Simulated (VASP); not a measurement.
# CdPd (P4/mmm) in VASP: a series of runs

The runs below take CdPd through single point, with r2SCAN.

Everything below comes from runs of VASP 6.6.1. Logs are shortened: lines on timing, memory, paths and dates and some standing lists are left out, and cuts for length are marked.

**1. The cell of the first run**

It takes space group P4/mmm (No. 123, tetragonal). Conventional cell: a = 2.974 Å, b = 2.974 Å, c = 3.591 Å, α = 90.00°, β = 90.00°, γ = 90.00°. Within 3.6 Å of Cd (site symmetry 4/mmm) lie 8 Pd at 2.77 Å and 6 Cd at 2.97 to 3.59 Å. Within 3.6 Å of Pd (site symmetry 4/mmm) lie 8 Cd at 2.77 Å and 6 Pd at 2.97 to 3.59 Å.

**2. Single point, r2SCAN (15.88 Å³/atom)**

Input file POSCAR:

```
CdPd
1.0
    2.9743051994      0.0000000000      0.0000000000
    0.0000000000      2.9743051994      0.0000000000
    0.0000000000      0.0000000000      3.5911244791
Cd Pd
1 1
Direct
    0.0000000000      0.0000000000      0.0000000000
    0.5000000000      0.5000000000      0.5000000000
```

Input file INCAR.step1:

```
SYSTEM = CdPd
ALGO = Normal
EDIFF = 1E-4
ENCUT = 520
GGA = PE
ISMEAR = 0
LASPH = .True.
LCHARG = .False.
LREAL = .False.
LWAVE = .True.
NBANDS = 18
NELM = 100
PREC = Accurate
SIGMA = 0.1
```

Input file INCAR.step2:

```
SYSTEM = CdPd
ALGO = Normal
EDIFF = 1E-6
ENCUT = 520
ISIF = 2
ISMEAR = 0
ISTART = 1
LASPH = .True.
LCHARG = .True.
LELF = .True.
LMIXTAU = .True.
LREAL = .False.
LVHAR = .True.
LWAVE = .False.
METAGGA = R2SCAN
NBANDS = 18
NELM = 100
PREC = Accurate
SIGMA = 0.1
```

Input file KPOINTS:

```
k-points
0
Gamma
  14 14 12
  0 0 0
```

Potentials or basis: VASP PAW PBE potentials, release 64 (Cd, Pd).

Command:

```sh
$ cat potpaw_PBE.64/Cd/POTCAR potpaw_PBE.64/Pd/POTCAR > POTCAR
$ cp INCAR.step1 INCAR
$ mpirun -np 1 vasp_std > vasp.out
$ cp INCAR.step2 INCAR
$ mpirun -np 1 vasp_std > vasp.out
```

OUTCAR:

```text
SYSTEM = CdPd
   EDIFF = 1E-6
   ENCUT = 520
   ISIF = 2
   ISMEAR = 0
   ISTART = 1
   LASPH = .True.
   LREAL = .False.
   METAGGA = R2SCAN
   NELM = 100
   PREC = Accurate

 ion  position               nearest neighbor table
   1  0.000  0.000  0.000-   2 2.77   2 2.77   2 2.77   2 2.77   2 2.77   2 2.77   2 2.77   2 2.77

   2  0.500  0.500  0.500-   1 2.77   1 2.77   1 2.77   1 2.77   1 2.77   1 2.77   1 2.77   1 2.77

  LATTYP: Found a simple tetragonal cell.
 ALAT       =     2.9743051994
 C/A-ratio  =     1.2073826451

  Lattice vectors:

 A1 = (   2.9743051994,   0.0000000000,   0.0000000000)
 A2 = (   0.0000000000,   2.9743051994,   0.0000000000)
 A3 = (   0.0000000000,   0.0000000000,   3.5911244791)

Analysis of symmetry for initial positions (statically):
=====================================================================
 Subroutine PRICEL returns:
 Original cell was already a primitive cell.

 Routine SETGRP: Setting up the symmetry group for a
 simple tetragonal supercell.

 Subroutine GETGRP returns: Found 16 space group operations
 (whereof 16 operations were pure point group operations)
 out of a pool of 16 trial point group operations.

The static configuration has the point symmetry D_4h.

Analysis of symmetry for dynamics (positions and initial velocities):
=====================================================================
 Subroutine PRICEL returns:
 Original cell was already a primitive cell.

 Routine SETGRP: Setting up the symmetry group for a
 simple tetragonal supercell.

 Subroutine GETGRP returns: Found 16 space group operations
 (whereof 16 operations were pure point group operations)
 out of a pool of 16 trial point group operations.

The dynamic configuration has the point symmetry D_4h.

 Subroutine INISYM returns: Found 16 space group operations
 (whereof 16 operations are pure point group operations),
 and found     1 'primitive' translations

----------------------------------------------------------------------------------------

                                     Primitive cell

  volume of cell :      31.7689

  direct lattice vectors                    reciprocal lattice vectors
     2.974305199  0.000000000  0.000000000     0.336212975  0.000000000  0.000000000
     0.000000000  2.974305199  0.000000000     0.000000000  0.336212975  0.000000000
     0.000000000  0.000000000  3.591124479     0.000000000  0.000000000  0.278464310

  length of vectors
     2.974305199  2.974305199  3.591124479     0.336212975  0.336212975  0.278464310

  position of ions in fractional coordinates (direct lattice)
     0.000000000  0.000000000  0.000000000
     0.500000000  0.500000000  0.500000000

  ion indices of the primitive-cell ions
   primitive index   ion index
                 1           1
                 2           2

----------------------------------------------------------------------------------------

 KPOINTS: k-points

Automatic generation of k-mesh.
 Grid dimensions read from file:
 generate k-points for:   14   14   12

 Generating k-lattice:

  Cartesian coordinates                     Fractional coordinates (reciprocal lattice)
     0.024015213  0.000000000  0.000000000     0.071428571  0.000000000  0.000000000
     0.000000000  0.024015213  0.000000000     0.000000000  0.071428571  0.000000000
     0.000000000  0.000000000  0.023205359     0.000000000  0.000000000  0.083333333

  Length of vectors
     0.024015213  0.024015213  0.023205359

  Shift w.r.t. Gamma in fractional coordinates (k-lattice)
     0.000000000  0.000000000  0.000000000

 Subroutine IBZKPT returns following result:
 ===========================================

 Found    252 irreducible k-points:

 Following reciprocal coordinates:
            Coordinates               Weight
  0.000000  0.000000  0.000000      1.000000
  0.071429  0.000000  0.000000      4.000000
  0.142857  0.000000  0.000000      4.000000
  0.214286  0.000000  0.000000      4.000000
  0.285714  0.000000  0.000000      4.000000
  0.357143  0.000000  0.000000      4.000000
[... 39 lines left out ...]
 NGX is ok and might be reduce to    24
   NGX = 11   NGY = 11   NGZ = 13

 number of electron      22.0000007 magnetization

 Free energy of the ion-electron system (eV)
  ---------------------------------------------------
  ext. energy  EPLUGINS =         0.00000000
  ---------------------------------------------------
  free energy    TOTEN  =       -43.86618348 eV

  energy without entropy =      -43.86444327  energy(sigma->0) =      -43.86531337

 E-fermi :   6.9965     XC(G=0): -13.6624

 val. band max:        6.9889322194   @ k =   0.0000   0.0000   0.2500
 cond. band min:       7.0121812061   @ k =   0.5000   0.1429   0.5000
 fundamental gap:      0.0232489867
 Fermi energy:         6.9964934848

 k-point     1 :       0.0000    0.0000    0.0000
  band No.  band energies     occupation
      1      -3.2332      2.00000
      2      -3.0477      2.00000
      3      -2.3233      2.00000
      4      -2.0324      2.00000
      5      -2.0324      2.00000
      6      -1.7504      2.00000
[... 10 lines left out ...]
     17      23.1650      0.00000
     18      24.1306      0.00000

 k-point     2 :       0.0714    0.0000    0.0000
  band No.  band energies     occupation
      1      -3.1984      2.00000
      2      -3.0038      2.00000
      3      -2.2292      2.00000
      4      -2.0557      2.00000
      5      -2.0228      2.00000
      6      -1.7712      2.00000
[... 10 lines left out ...]
     17      23.8939      0.00000
     18      24.1851      0.00000

 k-point     3 :       0.1429    0.0000    0.0000
  band No.  band energies     occupation
      1      -3.1221      2.00000
      2      -2.8703      2.00000
      3      -2.1203      2.00000
      4      -1.9959      2.00000
      5      -1.9350      2.00000
      6      -1.8290      2.00000
[... 10 lines left out ...]
     17      24.2284      0.00000
     18      25.3861      0.00000

 k-point     4 :       0.2143    0.0000    0.0000
  band No.  band energies     occupation
      1      -3.0353      2.00000
      2      -2.6758      2.00000
      3      -2.2123      2.00000
      4      -1.9564      2.00000
      5      -1.9114      2.00000
      6      -1.4242      2.00000
[... 375 lines left out ...]
      4      -2.2819      2.00000
      5      -2.1191      2.00000
      6      -0.4112      2.00000
[... 10 lines left out ...]
     17      23.6371      0.00000
     18      24.7921      0.00000

 k-point    23 :       0.2857    0.2143    0.0000
  band No.  band energies     occupation
      1      -2.5700      2.00000
      2      -2.4140      2.00000
      3      -2.4059      2.00000
      4      -2.3561      2.00000
      5      -2.1744      2.00000
      6       0.2714      2.00000
[... 10 lines left out ...]
     17      22.5320      0.00000
     18      23.2419      0.00000

 k-point    24 :       0.3571    0.2143    0.0000
  band No.  band energies     occupation
      1      -2.5937      2.00000
      2      -2.5000      2.00000
      3      -2.4599      2.00000
      4      -2.2111      2.00000
      5      -2.1667      2.00000
      6       1.0834      2.00000
[... 10 lines left out ...]
     17      21.2670      0.00000
     18      21.6445      0.00000

 [... further k-points ...]
[... 5 lines left out ...]
  --------------------------------------------------------------------------------------
  -------------------------------------------------------------------------------------
  Total        2.1504829      2.1504829      2.2259488      0.0000000      0.0000000      0.0000000
  in kB      108.4538713    108.4538713    112.2597942      0.0000000      0.0000000      0.0000000
  external PRESSURE =     109.7225123 kB  Pullay stress =       0.0000000 kB

 VOLUME and BASIS-vectors are now :
 -----------------------------------------------------------------------------
  energy-cutoff  :      520.00
  volume of cell :       31.77
      direct lattice vectors                 reciprocal lattice vectors
     2.974305199  0.000000000  0.000000000     0.336212975  0.000000000  0.000000000
     0.000000000  2.974305199  0.000000000     0.000000000  0.336212975  0.000000000
     0.000000000  0.000000000  3.591124479     0.000000000  0.000000000  0.278464310

 POSITION                                       TOTAL-FORCE (eV/Angst)
 -----------------------------------------------------------------------------------
      0.00000      0.00000      0.00000         0.000000      0.000000      0.000000
      1.48715      1.48715      1.79556         0.000000      0.000000      0.000000
 -----------------------------------------------------------------------------------
    total drift:                                0.000000      0.000000     -0.000000

  FREE ENERGIE OF THE ION-ELECTRON SYSTEM (eV)
  ---------------------------------------------------
  free  energy   TOTEN  =       -43.8661834788 eV

  energy  without entropy=      -43.8644432682  energy(sigma->0) =      -43.86531337
```

Run time: 4.3 min. Hardware: 1 thread of Intel Xeon Platinum 8259CL at 2.50GHz (Skylake/Cascade Lake), shared host; peak memory 0.27 GiB.

What came out:

```yaml
Free_energy: -43.8662 eV
Pressure: 11.0 GPa
Band_gap_on_the_k_mesh: zero (bands 11 and 12 overlap by 6.48 eV)
```

Stress tensor (GPa, compression positive):
```
10.85  0.00  0.00
 0.00 10.85  0.00
 0.00  0.00 11.23
```

Levels at points of the mesh, in eV from the Fermi level:
| k point | band 8 | band 9 | band 10 | band 11 | band 12 | band 13 | band 14 | band 15 |
| --- | --- | --- | --- | --- | --- | --- | --- | --- |
| (0.00, 0.00, 0.00) | -3.61 | -2.02 | -2.02 | -1.73 | 3.20 | 8.90 | 8.90 | 9.95 |
| (0.50, 0.00, 0.00) | -3.93 | -3.61 | -2.85 | -2.27 | 0.24 | 10.84 | 10.86 | 11.27 |
| (0.50, 0.50, 0.00) | -2.50 | -2.50 | -1.01 | -0.09 | -0.09 | 5.42 | 5.97 | 11.30 |
| (0.00, 0.00, 0.50) | -4.34 | -2.76 | -2.76 | -2.03 | -1.84 | 14.03 | 14.03 | 14.40 |
| (0.50, 0.00, 0.50) | -2.30 | -2.05 | -1.74 | -1.56 | -0.91 | 3.64 | 4.14 | 14.87 |
| (0.50, 0.50, 0.50) | -4.63 | -1.94 | -1.00 | 4.50 | 5.92 | 5.92 | 6.11 | 6.11 |

Caveat: the cell stands under pressure; the PAW data sets were made with another functional, which shifts forces and pressure a little.

**3. Single point, r2SCAN (16.39 Å³/atom)**

This run uses another cell than the first one, of 16.39 Å³/atom.

Input file POSCAR:

```
CdPd
1.0
    3.0074863419      0.0000000000      0.0000000000
    0.0000000000      3.0074863419      0.0000000000
    0.0000000000      0.0000000000      3.6244162853
Cd Pd
1 1
Direct
    0.0000000000      0.0000000000      0.0000000000
    0.5000000000      0.5000000000      0.5000000000
```

Input file INCAR.step1:

```
PREC     = Accurate       # precision mode
ENCUT    = 520            # plane-wave cutoff, eV
ISMEAR   = 0              # smearing method
SIGMA    = 0.1            # smearing width, eV
LREAL    = F              # projectors in reciprocal space
LASPH    = T              # aspherical terms in the spheres
NELM     = 100            # most SCF steps
NBANDS   = 18             # bands
GGA      = PE             # functional
ALGO     = Normal         # electronic algorithm
EDIFF    = 1E-4           # SCF threshold, eV
LWAVE    = T              # write WAVECAR
LCHARG   = F              # write CHGCAR
```

Input file INCAR.step2:

```
PREC     = Accurate       # precision mode
ENCUT    = 520            # plane-wave cutoff, eV
EDIFF    = 1E-7           # SCF threshold, eV
ISMEAR   = 0              # smearing method
SIGMA    = 0.1            # smearing width, eV
LREAL    = F              # projectors in reciprocal space
LASPH    = T              # aspherical terms in the spheres
NELM     = 100            # most SCF steps
ALGO     = Normal         # electronic algorithm
ISIF     = 2              # what is computed and relaxed
LWAVE    = F              # write WAVECAR
LCHARG   = F              # write CHGCAR
METAGGA  = R2SCAN         # meta-GGA
LMIXTAU  = T            
NBANDS   = 18             # bands
ISTART   = 1
```

Input file KPOINTS:

```
regular mesh
0
Gamma
  14 14 12
```

Potentials or basis: VASP PAW PBE potentials, release 64 (Cd, Pd).

Command:

```sh
$ cat potpaw_PBE.64/Cd/POTCAR potpaw_PBE.64/Pd/POTCAR > POTCAR
$ cp INCAR.step1 INCAR
$ mpirun -np 1 vasp_std > vasp.out
$ cp INCAR.step2 INCAR
$ mpirun -np 1 vasp_std > vasp.out
```

Wall time 4.2 min (1 thread of Intel Xeon Platinum 8259CL at 2.50GHz (Skylake/Cascade Lake), shared host); peak memory 0.27 GiB.

The run converged. Its results:

| Item | Value |
| --- | --- |
| Free energy | -43.9181 eV |
| Pressure | 5.6 GPa |
| Band gap on the k mesh | zero (bands 11 and 12 overlap by 6.20 eV) |

Stress tensor (GPa, compression positive):
```
5.47 0.00 0.00
0.00 5.47 0.00
0.00 0.00 5.84
```

Levels at points of the mesh, in eV from the Fermi level:
```csv
k point,band 8,band 9,band 10,band 11,band 12,band 13,band 14,band 15
"(0.00, 0.00, 0.00)",-3.49,-1.98,-1.98,-1.69,3.21,8.74,8.74,9.67
"(0.50, 0.00, 0.00)",-3.77,-3.57,-2.75,-2.19,0.20,10.64,10.66,10.99
"(0.50, 0.50, 0.00)",-2.45,-2.45,-1.00,-0.04,-0.04,5.15,5.74,11.11
"(0.00, 0.00, 0.50)",-4.15,-2.66,-2.66,-1.95,-1.79,13.69,13.69,14.16
"(0.50, 0.00, 0.50)",-2.24,-2.00,-1.70,-1.45,-0.81,3.45,3.96,14.75
"(0.50, 0.50, 0.50)",-4.44,-1.88,-0.99,4.29,5.80,5.80,5.96,5.96
```

Caveat: the cell stands under pressure; the PAW data sets were made with another functional, which shifts forces and pressure a little.

**4. Single point, r2SCAN (17.41 Å³/atom)**

This run uses another cell than the first one, of 17.41 Å³/atom.

Input file POSCAR:

```
CdPd
1.0
    3.0682600156      0.0000000000      0.0000000000
    0.0000000000      3.0682600156      0.0000000000
    0.0000000000      0.0000000000      3.6976565490
Cd Pd
1 1
Direct
    0.0000000000      0.0000000000      0.0000000000
    0.5000000000      0.5000000000      0.5000000000
```

Input file INCAR.step1:

```
SYSTEM = CdPd
ALGO = Normal
EDIFF = 1E-4
ENCUT = 520
GGA = PE
ISMEAR = 0
LASPH = .True.
LCHARG = .False.
LREAL = .False.
LWAVE = .True.
NBANDS = 18
NELM = 60
PREC = Accurate
SIGMA = 0.1
```

Input file INCAR.step2:

```
SYSTEM = CdPd
ALGO = Normal
EDIFF = 1E-6
ENCUT = 520
ISIF = 2
ISMEAR = 0
ISTART = 1
LASPH = .True.
LCHARG = .False.
LMIXTAU = .True.
LREAL = .False.
LWAVE = .False.
METAGGA = R2SCAN
NBANDS = 18
NELM = 60
PREC = Accurate
SIGMA = 0.1
```

Input file KPOINTS:

```
k-points
0
Gamma
  14 14 12
  0 0 0
```

Command:

```sh
$ cat potpaw_PBE.64/Cd/POTCAR potpaw_PBE.64/Pd/POTCAR > POTCAR
$ cp INCAR.step1 INCAR
$ mpirun -np 1 vasp_std > vasp.out
$ cp INCAR.step2 INCAR
$ mpirun -np 1 vasp_std > vasp.out
```

Run time: 4.3 min. Hardware: 1 thread of Intel Xeon Platinum 8259CL at 2.50GHz (Skylake/Cascade Lake), shared host; peak memory 0.28 GiB.

It converged, with:

```
Free energy            : -43.9348 eV
Pressure               : -2.5 GPa
Band gap on the k mesh : zero (bands 11 and 12 overlap by 5.72 eV)
```

Stress tensor (GPa, compression positive):
```
-2.54  0.00  0.00
 0.00 -2.54  0.00
 0.00  0.00 -2.37
```

Levels at points of the mesh, in eV from the Fermi level:
```tsv
k point	band 7	band 8	band 9	band 10	band 11	band 12	band 13	band 14	band 15	band 16
(0.00, 0.00, 0.00)	-3.60	-3.28	-1.88	-1.88	-1.61	3.17	8.47	8.47	9.09	14.61
(0.50, 0.00, 0.00)	-3.50	-3.48	-3.47	-2.55	-2.05	0.15	10.19	10.28	10.45	11.94
(0.50, 0.50, 0.00)	-2.38	-2.35	-2.35	-0.97	0.09	0.09	4.69	5.37	10.70	11.72
(0.00, 0.00, 0.50)	-5.36	-3.81	-2.48	-2.48	-1.83	-1.69	13.08	13.08	13.75	13.93
(0.50, 0.00, 0.50)	-3.27	-2.12	-1.91	-1.62	-1.24	-0.63	3.09	3.65	14.53	14.72
(0.50, 0.50, 0.50)	-4.10	-4.10	-1.77	-0.97	3.92	5.59	5.59	5.69	5.69	6.10
```

Caveat: the PAW data sets were made with another functional, which shifts forces and pressure a little.

**5. Single point, r2SCAN (17.91 Å³/atom)**

This run uses another cell than the first one, of 17.91 Å³/atom.

Input file POSCAR:

```
CdPd
1.0
    3.0977643257      0.0000000000      0.0000000000
    0.0000000000      3.0977643257      0.0000000000
    0.0000000000      0.0000000000      3.7332131201
Cd Pd
1 1
Direct
    0.0000000000      0.0000000000      0.0000000000
    0.5000000000      0.5000000000      0.5000000000
```

Input file INCAR.step1:

```
SYSTEM = CdPd
  PREC = Accurate
  ENCUT = 520
  ISMEAR = 0
  SIGMA = 0.1
  LREAL = .FALSE.
  LASPH = .TRUE.
  NELM = 80
  NBANDS = 18
  GGA = PE
  ALGO = Normal
  EDIFF = 1E-4
  LWAVE = .TRUE.
  LCHARG = .FALSE.
```

Input file INCAR.step2:

```
SYSTEM = CdPd
  PREC = Accurate
  ENCUT = 520
  EDIFF = 1E-6
  ISMEAR = 0
  SIGMA = 0.1
  LREAL = .FALSE.
  LASPH = .TRUE.
  NELM = 80
  ALGO = Normal
  ISIF = 2
  LWAVE = .FALSE.
  LCHARG = .TRUE.
  METAGGA = R2SCAN
  LMIXTAU = .TRUE.
  LELF = .TRUE.
  LVHAR = .TRUE.
  NBANDS = 18
  ISTART = 1
```

Input file KPOINTS:

```
Automatic mesh
0
G
  14 14 12
  0 0 0
```

Command:

```sh
$ cat potpaw_PBE.64/Cd/POTCAR potpaw_PBE.64/Pd/POTCAR > POTCAR
$ cp INCAR.step1 INCAR
$ mpirun -np 1 vasp_std > vasp.out
$ cp INCAR.step2 INCAR
$ mpirun -np 1 vasp_std > vasp.out
```

Wall time 4.3 min (1 thread of Intel Xeon Platinum 8259CL at 2.50GHz (Skylake/Cascade Lake), shared host); peak memory 0.29 GiB.

The run converged. Its results:

```yaml
Free_energy: -43.9094 eV
Pressure: -5.5 GPa
Band_gap_on_the_k_mesh: zero (bands 11 and 12 overlap by 5.49 eV)
```

Levels at points of the mesh, in eV from the Fermi level:
```
           k point  band 7  band 8  band 9  band 10  band 11  band 12  band 13  band 14  band 15  band 16
(0.00, 0.00, 0.00)   -3.48   -3.18   -1.84    -1.84    -1.57     3.15     8.35     8.35     8.81    14.32
(0.50, 0.00, 0.00)   -3.42   -3.36   -3.35    -2.46    -1.98     0.13     9.99    10.10    10.20    11.69
(0.50, 0.50, 0.00)   -2.32   -2.30   -2.30    -0.96     0.15     0.15     4.47     5.20    10.51    11.58
(0.00, 0.00, 0.50)   -5.18   -3.66   -2.39    -2.39    -1.78    -1.64    12.79    12.79    13.55    13.68
(0.50, 0.00, 0.50)   -3.16   -2.07   -1.87    -1.58    -1.15    -0.55     2.93     3.51    14.41    14.42
(0.50, 0.50, 0.50)   -3.95   -3.95   -1.72    -0.95     3.75     5.50     5.50     5.56     5.56     6.01
```

Caveat: the cell stands under tension; the PAW data sets were made with another functional, which shifts forces and pressure a little.

**6. The runs side by side**

```tsv
cell	gap on the mesh (eV)	pressure (GPa)
a = 2.974, b = 2.974, c = 3.591 Å, 2 atoms	none	11.0
a = 3.007, b = 3.007, c = 3.624 Å, 2 atoms	none	5.6
a = 3.068, b = 3.068, c = 3.698 Å, 2 atoms	none	-2.5
a = 3.098, b = 3.098, c = 3.733 Å, 2 atoms	none	-5.5
```

Alike in all rows: task single point; level r2SCAN; potentials or basis VASP PAW PBE potentials, release 64 (Cd, Pd); no spin polarisation; k mesh 14 × 14 × 12; cutoff (eV) 520; smearing gaussian 0.1 eV.

Caveats: the PAW data sets were made with another functional, which shifts forces and pressure a little; the cell stands under pressure (at least some runs); the cell stands under tension (at least some runs).

Absolute energies hang on the potentials; compare differences alone.

The gap in the log of VASP goes by the Fermi energy; the results here count the filled bands.